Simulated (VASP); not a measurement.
# What goes wrong when Li2S is relaxed with a bad input, part 2 of 2

Aim: see how common mistakes in a VASP relaxation show up, on Li2S. The starting structure is a measured crystal structure from the Crystallography Open Database. The first relaxation on each setting starts from this cell expanded by 3 % in volume.

VASP 6.6.1.

Results so far: reference 15.05 Å³ an atom; a loose energy criterion for the relaxation 14.96 Å³ an atom.

**5. Relaxation with the cell held fixed (ISIF = 2) (continued)**

Level of this step: PBEsol; plane waves and PAW (S, Li_sv) (VASP).

Parts of OUTCAR (step 5):

```text
  Total       -0.6906220     -0.6906220     -0.6906220      0.0000000      0.0000000      0.0000000
  in kB      -23.1058465    -23.1058465    -23.1058465      0.0000000      0.0000000      0.0000000
  external PRESSURE =     -23.1058465 kB  Pullay stress =       0.0000000 kB

 POSITION                                       TOTAL-FORCE (eV/Angst)
 -----------------------------------------------------------------------------------
      0.00000      0.00000      0.00000        -0.000000     -0.000000      0.000000
      4.32339      4.32339      4.32339        -0.000000     -0.000000      0.000000
      1.44113      1.44113      1.44113         0.000000      0.000000     -0.000000
 -----------------------------------------------------------------------------------
    total drift:                                0.000000      0.000000      0.000000

  FREE ENERGIE OF THE ION-ELECTRON SYSTEM (eV)
  ---------------------------------------------------
  free  energy   TOTEN  =       -12.3592827462 eV

  energy  without entropy=      -12.3604326555  energy(sigma->0) =      -12.35966605

[... 2 parts as in an earlier step ...]

[... 2 further parts left out ...]
[key lines of the parts left out:]
E-fermi :   1.2431
```

With the cell held fixed (ISIF = 2) the cell ends at 15.963 Å³ an atom, +6.09 % from the reference.

**6. Relaxation with too few electronic steps**

A slip made on purpose: too few electronic steps. Against step 2 the input has NELM = 4 (also changed: NSW).

The input, INCAR:

```
SYSTEM = Li2S
PREC = Accurate
ENCUT = 650
EDIFF = 1E-06
NELM = 4
ISMEAR = 1
SIGMA = 0.15
LREAL = .FALSE.
ALGO = Normal
GGA = PS
NBANDS = 12
LORBIT = 11
LWAVE = .FALSE.
LCHARG = .FALSE.
KPAR = 4
IBRION = 2
NSW = 30
ISIF = 3
EDIFFG = -0.006
```

The input, POSCAR:

```
Li2S
1.0
    0.0000000000      2.8822592636      2.8822592636
    2.8822592636      0.0000000000      2.8822592636
    2.8822592636      2.8822592636      0.0000000000
S Li
1 2
Direct
    0.0000000000      0.0000000000      0.0000000000
    0.7500000000      0.7500000000      0.7500000000
    0.2500000000      0.2500000000      0.2500000000
```

The input, KPOINTS:

```
Automatic mesh
0
Gamma
12 12 12
0 0 0
```

Potentials, in the order of the species: S and Li_sv (PBE family, release 64).

Launch:

```sh
$ mpirun -np 4 vasp_std
```

The program printed:

```text
[... set-up lines as in an earlier step ...]
 entering main loop
       N       E                     dE             d eps       ncg     rms          rms(c)
[... 4 cycles as in an earlier step ...]
 -----------------------------------------------------------------------------
|                                                                             |
|           W    W    AA    RRRRR   N    N  II  N    N   GGGG   !!!           |
|           W    W   A  A   R    R  NN   N  II  NN   N  G    G  !!!           |
|           W    W  A    A  R    R  N N  N  II  N N  N  G       !!!           |
|           W WW W  AAAAAA  RRRRR   N  N N  II  N  N N  G  GGG   !            |
|           WW  WW  A    A  R   R   N   NN  II  N   NN  G    G                |
|           W    W  A    A  R    R  N    N  II  N    N   GGGG   !!!           |
|                                                                             |
|     The electronic self-consistency was not achieved in the given           |
|     number of steps (NELM). The forces and other quantities evaluated       |
[...]
4 F= -.12214661E+02 E0= -.12215195E+02  d E =0.439841E+00
   5 F= -.12302450E+02 E0= -.12302904E+02  d E =0.352052E+00
   6 F= -.12334997E+02 E0= -.12335416E+02  d E =0.319504E+00
   7 F= -.12348223E+02 E0= -.12348623E+02  d E =0.306279E+00
   8 F= -.12354029E+02 E0= -.12354421E+02  d E =0.300472E+00
   9 F= -.12356726E+02 E0= -.12357114E+02  d E =0.297775E+00
  10 F= -.12358022E+02 E0= -.12358408E+02  d E =0.296479E+00
  11 F= -.12358657E+02 E0= -.12359041E+02  d E =0.295845E+00
  12 F= -.12358971E+02 E0= -.12359355E+02  d E =0.295531E+00
  13 F= -.12359127E+02 E0= -.12359511E+02  d E =0.295374E+00
  14 F= -.12359205E+02 E0= -.12359589E+02  d E =0.295297E+00
  15 F= -.12359244E+02 E0= -.12359627E+02  d E =0.295258E+00
  16 F= -.12359263E+02 E0= -.12359647E+02  d E =0.295238E+00
  17 F= -.12359273E+02 E0= -.12359656E+02  d E =0.295228E+00
  18 F= -.12359278E+02 E0= -.12359661E+02  d E =0.295224E+00
  19 F= -.12359280E+02 E0= -.12359664E+02  d E =0.295221E+00
  20 F= -.12373119E+02 E0= -.12373473E+02  d E =-.138386E-01
  21 F= -.12372765E+02 E0= -.12373051E+02  d E =-.134845E-01
  22 F= -.12377767E+02 E0= -.12378071E+02  d E =-.184870E-01
  23 F= -.12379186E+02 E0= -.12379515E+02  d E =-.199060E-01
[...]
reached required accuracy - stopping structural energy minimisation
```

It took 48 s on 4 MPI ranks of Intel Xeon 6975P-C (Granite Rapids), shared host; peak memory 0.93 GiB.

Parts of OUTCAR (step 6):

```text
  Total       -0.0132186     -0.0132186     -0.0132186      0.0000000      0.0000000      0.0000000
  in kB       -0.4654228     -0.4654228     -0.4654228      0.0000000      0.0000000      0.0000000
  external PRESSURE =      -0.4654228 kB  Pullay stress =       0.0000000 kB

 POSITION                                       TOTAL-FORCE (eV/Angst)
 -----------------------------------------------------------------------------------
      0.00000      0.00000      0.00000        -0.000000     -0.000000     -0.000000
      4.25041      4.25041      4.25041        -0.000000     -0.000000     -0.000000
      1.41680      1.41680      1.41680         0.000000      0.000000      0.000000
 -----------------------------------------------------------------------------------
    total drift:                                0.000000      0.000000      0.000000

  FREE ENERGIE OF THE ION-ELECTRON SYSTEM (eV)
  ---------------------------------------------------
  free  energy   TOTEN  =       -12.3791862047 eV

  energy  without entropy=      -12.3801713768  energy(sigma->0) =      -12.37951460

[... 2 parts as in an earlier step ...]

[... 2 further parts left out ...]
[key lines of the parts left out:]
E-fermi :   1.5506
```

The search for the minimum reports success, but an electronic loop had used up its NELM cycles before it reached EDIFF, so the run counts as unconverged.

**7. All runs side by side**

| run | ended | volume (Å³/atom) | change (%) | pressure left (GPa) | core minutes |
| --- | --- | --- | --- | --- | --- |
| reference | converged | 15.047 | - | -0.05 | 1.75 |
| a loose energy criterion for the relaxation | converged | 14.961 | -0.57 | 0.24 | 1.07 |
| a loose electronic threshold | not converged | - | - | - | 3.2 |
| the cell held fixed (ISIF = 2) | converged | 15.963 | 6.09 | -2.31 | 0.56 |
| too few electronic steps | not converged | - | - | - | 3.2 |

Core minutes are wall time times ranks, summed over the relaxations behind a row (those for a bulk modulus apart), on shared hosts.

**8. Outcome**

| Item | Value |
| --- | --- |
| volume of the reference | 15.05 Å³/atom |
| volume against the reference, a loose energy criterion for the relaxation | -0.57 % |
| volume against the reference, the cell held fixed (ISIF = 2) | +6.09 % |
| run with a loose electronic threshold | not converged |
| run with too few electronic steps | not converged |

What this shows: The runs with a loose electronic threshold and too few electronic steps didn't converge. Finished, but with signs in the output that stand out against the reference: a loose energy criterion for the relaxation, with the volume changed by -0.6 % (signs: a stress of up to 0.2 GPa); the cell held fixed (ISIF = 2), with the volume kept at the input's, +6.1 % from the reference (signs: a stress of up to 2.3 GPa). The reference was restarted once and the runs with a slip weren't, so their cells may not have settled fully. Further runs on this material are not shown.

[Lines on the potential files, build, host, timing and source positions are cut from VASP's logs without a mark.]

[Logs are printed without paths, hosts, clocks, repeated set-up lines and the standing remarks that a program may print on its own settings, such as how far it seeks lower states.]

[Hosts, paths, dates, database ids (printed as entryN), source tags and the programs' standing remarks are cut or masked in the printed files.]
